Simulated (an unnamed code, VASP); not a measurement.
# GaN: VASP beside the unnamed code, part 2 of 2

Wanted: the spread between two codes on one cell, functional and k mesh. The structure shown is the end of the unnamed-code relaxation below.

VASP 6.6.1 and the unnamed code.

So far. Step 3 (VASP: single point, PBE, pair 1): The run ends at a pressure of 0.44 GPa.

## (6) VASP: single point, PBE, pair 2 (continued)

Level of this step: PBE; plane waves and PAW (N, Ga_d) (VASP).

Numbers of over 12 decimals in the logs are rounded to 6 here.

Parts of OUTCAR (step 6):

```text
  Total       -0.0148053     -0.0148053      0.4406609      0.0000000     -0.0000000      0.0000000
  in kB       -1.0143413     -1.0143413     30.1905982      0.0000000     -0.0000000      0.0000000
  external PRESSURE =       9.3873052 kB  Pullay stress =       0.0000000 kB

 POSITION                                       TOTAL-FORCE (eV/Angst)
 -----------------------------------------------------------------------------------
      1.14519      1.14519      1.11446         0.000000      0.000000      0.000000
      0.00000      0.00000      0.00000        -0.000000     -0.000000     -0.000000
 -----------------------------------------------------------------------------------
    total drift:                                0.000001      0.000001     -0.000001

  FREE ENERGIE OF THE ION-ELECTRON SYSTEM (eV)
  ---------------------------------------------------
  free  energy   TOTEN  =       -12.1503299457 eV

  energy  without entropy=      -12.1503299457  energy(sigma->0) =      -12.15032995

[... 1 part as in an earlier step ...]

[... 2 further parts left out ...]
[key lines of the parts left out:]
E-fermi :   5.8810
```

The run ends at a pressure of 0.94 GPa.

## (7) Comparison

Compared:

```tsv
quantity	unnamed code	VASP	difference
pressure (GPa)	1.04	0.94	+0.10
gap on the k mesh (eV)	1.500	1.504	-0.004
```

A gap on the mesh is an upper bound, since the band edges may lie between its points.

## (8) the unnamed code: relaxation, PBE

This run makes the geometry at which the two programs are then compared. The cell compared in this pair holds 23.31 Å³, against 23.39 Å³ for the pair before.

The structure compared here is the end of the unnamed-code relaxation.

The input, input.yaml:

```yaml
crystal:
  lattice:
    - [0.0, 2.2903871843, 2.2061816938]
    - [2.2903871843, 0.0, 2.2061816938]
    - [2.2903871843, 2.2903871843, 0.0]
  atoms:
    - { symbol: "N", position: [0.25, 0.25, 0.25] }
    - { symbol: Ga, position: [0.0, 0.0, 0.0] }
  conventional_axes: [[-1, 1, 1], [1, -1, 1], [1, 1, -1]]
kpoints:
  mp_grid: { grid: [16, 16, 16] }
hamiltonian:
  xc: pbe
  pseudopotentials: { kind: paw, paw: { folder: soft_1 } }
scf:
  occupations: { method: fixed }
output:
  forces: true
  stress: true
  eigenvalues: true
relax:
  adjacent_minimum: "off"
  f_tol: 0.001
  max_steps: 60
  cell: { stress_tol: 0.01, fix: [c, angles] }
```

Launch:

```bash
$ dft run input.yaml --threads 4 --pin off --max-ram 10240MiB --backend cpu --events-out ev --progress --plain --runs-dir out
```

Log:

```text
[...]
Crystal: 2 atoms, lattice volume = 23.147 Å³
Basis set: ecut = 420 eV, 443 PW (Γ), exchange–correlation on 48×48×48 points (8 copies of the dense FFT grid, shifted against one another)
Bands: 13, of which v1, the nominal top of the filled ones, is band 9 counted from 1 (8 counted from 0)
Symmetry: 8 space group operations
[...]
k-points: 349 of 4096 (time reversal used)
[...]
k-point 348: bands = [... 5 lower, -1.9732, 3.6113, 6.5270, 6.5270, 12.5565, 15.4838, 21.3049, 22.9836]
--- Relaxed structure (4 steps of the walk, 4 accepted, 2 SCFs on fresh bases) ---
[...]
cell:  # Å, volume = 23.3145 Å³
    - [0, 2.298672, 2.2061816938]
    - [2.298672, 0, 2.2061816938]
    - [2.298672, 2.298672, 0]
  atoms:
    - { symbol: N, position: [0.250000, 0.250000, 0.25] }
    - { symbol: Ga, position: [0, 0, 0] }
[key lines of the parts left out:]
SCF converged after 5 iterations
Free energy (F): -4167.902626 eV
Fermi energy:    9.477016 eV
P = ⅓ Tr σ = 1.5135 GPa (15.135 kbar)
```

It took 16 s on 4 threads of Intel Xeon Platinum 8375C at 2.90GHz (Ice Lake), shared host; peak memory 0.49 GiB.

## (9) VASP: single point, PBE, pair 3

The same cell, functional and mesh now go to VASP, with its own data sets.

The input, INCAR:

```
SYSTEM = GaN
PREC = Accurate
ENCUT = 600
EDIFF = 1E-06
NELM = 120
ISMEAR = 0
SIGMA = 0.01
LREAL = .FALSE.
ALGO = Normal
GGA = PE
NBANDS = 15
LORBIT = 11
LWAVE = .FALSE.
LCHARG = .FALSE.
ISIF = 2
LASPH = .TRUE.
GGA_COMPAT = .FALSE.
EFERMI = MIDGAP
KPAR = 2
```

The input, POSCAR:

```
GaN
1.0
    0.0000000000      2.2986722880      2.2061816938
    2.2986722880      0.0000000000      2.2061816938
    2.2986722880      2.2986722880      0.0000000000
N Ga
1 1
Direct
    0.2500000000      0.2500000000      0.2500000000
    0.0000000000      0.0000000000      0.0000000000
```

The input, KPOINTS:

```
Automatic mesh
0
Gamma
16 16 16
0 0 0
```

Potentials, in the order of the species: N and Ga_d (PBE family, release 64).

Launch:

```bash
$ mpirun -np 2 vasp_std
```

Log:

```text
[... set-up lines as in an earlier step ...]
 entering main loop
       N       E                     dE             d eps       ncg     rms          rms(c)
DAV:   1     0.908010586357E+02    0.90801E+02   -0.10220E+04 11592   0.232E+03
DAV:   2    -0.712566537601E+01   -0.97927E+02   -0.91258E+02 11961   0.364E+02
DAV:   3    -0.140210241152E+02   -0.68954E+01   -0.68583E+01 11849   0.827E+01
DAV:   4    -0.141146658953E+02   -0.93642E-01   -0.93611E-01 13222   0.104E+01
[...]
DAV:  11    -0.121445197930E+02    0.75290E-04   -0.27379E-04 15481   0.276E-01    0.104E-02
DAV:  12    -0.121445260971E+02   -0.63041E-05   -0.28198E-05 12220   0.672E-02    0.872E-03
DAV:  13    -0.121445259531E+02    0.14396E-06   -0.15066E-06 12687   0.132E-02
   1 F= -.12144526E+02 E0= -.12144526E+02  d E =0.000000E+00
```

Parts of OUTCAR (step 9):

```text
  Total       -0.0153259     -0.0153259      0.6470900      0.0000000      0.0000000      0.0000000
  in kB       -1.0531997     -1.0531997     44.4682322      0.0000000      0.0000000      0.0000000
  external PRESSURE =      14.1206109 kB  Pullay stress =       0.0000000 kB

 POSITION                                       TOTAL-FORCE (eV/Angst)
 -----------------------------------------------------------------------------------
      1.14934      1.14934      1.10309        -0.000000     -0.000000      0.000000
      0.00000      0.00000      0.00000         0.000000      0.000000     -0.000000
 -----------------------------------------------------------------------------------
    total drift:                                0.000001      0.000001     -0.000002

  FREE ENERGIE OF THE ION-ELECTRON SYSTEM (eV)
  ---------------------------------------------------
  free  energy   TOTEN  =       -12.1445259531 eV

  energy  without entropy=      -12.1445259531  energy(sigma->0) =      -12.14452595

[... 1 part as in an earlier step ...]

[... 2 further parts left out ...]
[key lines of the parts left out:]
E-fermi :   5.9404
```

The run ends at a pressure of 1.41 GPa.

## (10) Comparison

Compared:

```tsv
quantity	unnamed code	VASP	difference
pressure (GPa)	1.51	1.41	+0.10
gap on the k mesh (eV)	1.479	1.484	-0.005
```

A gap on the mesh is an upper bound, since the band edges may lie between its points.

## (11) Results

```yaml
difference_in_gap_on_the_k_mesh_single_point_pbe_pair_1: -0.0043 eV
difference_in_gap_on_the_k_mesh_single_point_pbe_pair_2: -0.0044 eV
difference_in_gap_on_the_k_mesh_single_point_pbe_pair_3: -0.0049 eV
```

What this shows: The difference in gap on the k mesh is -0.0049 eV (single point, PBE, pair 3), within the 0.08 eV picked in this series as the mark of a large difference. 1 further pair of this series is not shown here. How closely two codes agree says nothing of how well the functional describes the real material.

[Lines on the potential files, build, host, timing and source positions are cut from VASP's logs without a mark.]

[Logs are printed without paths, hosts, clocks, repeated set-up lines and the standing remarks that a program may print on its own settings, such as how far it seeks lower states.]

[Hosts, paths, dates, database ids (printed as entryN), source tags and the programs' standing remarks are cut or masked in the printed files.]

[VASP runs that did not converge can be left out without a line of their own.]
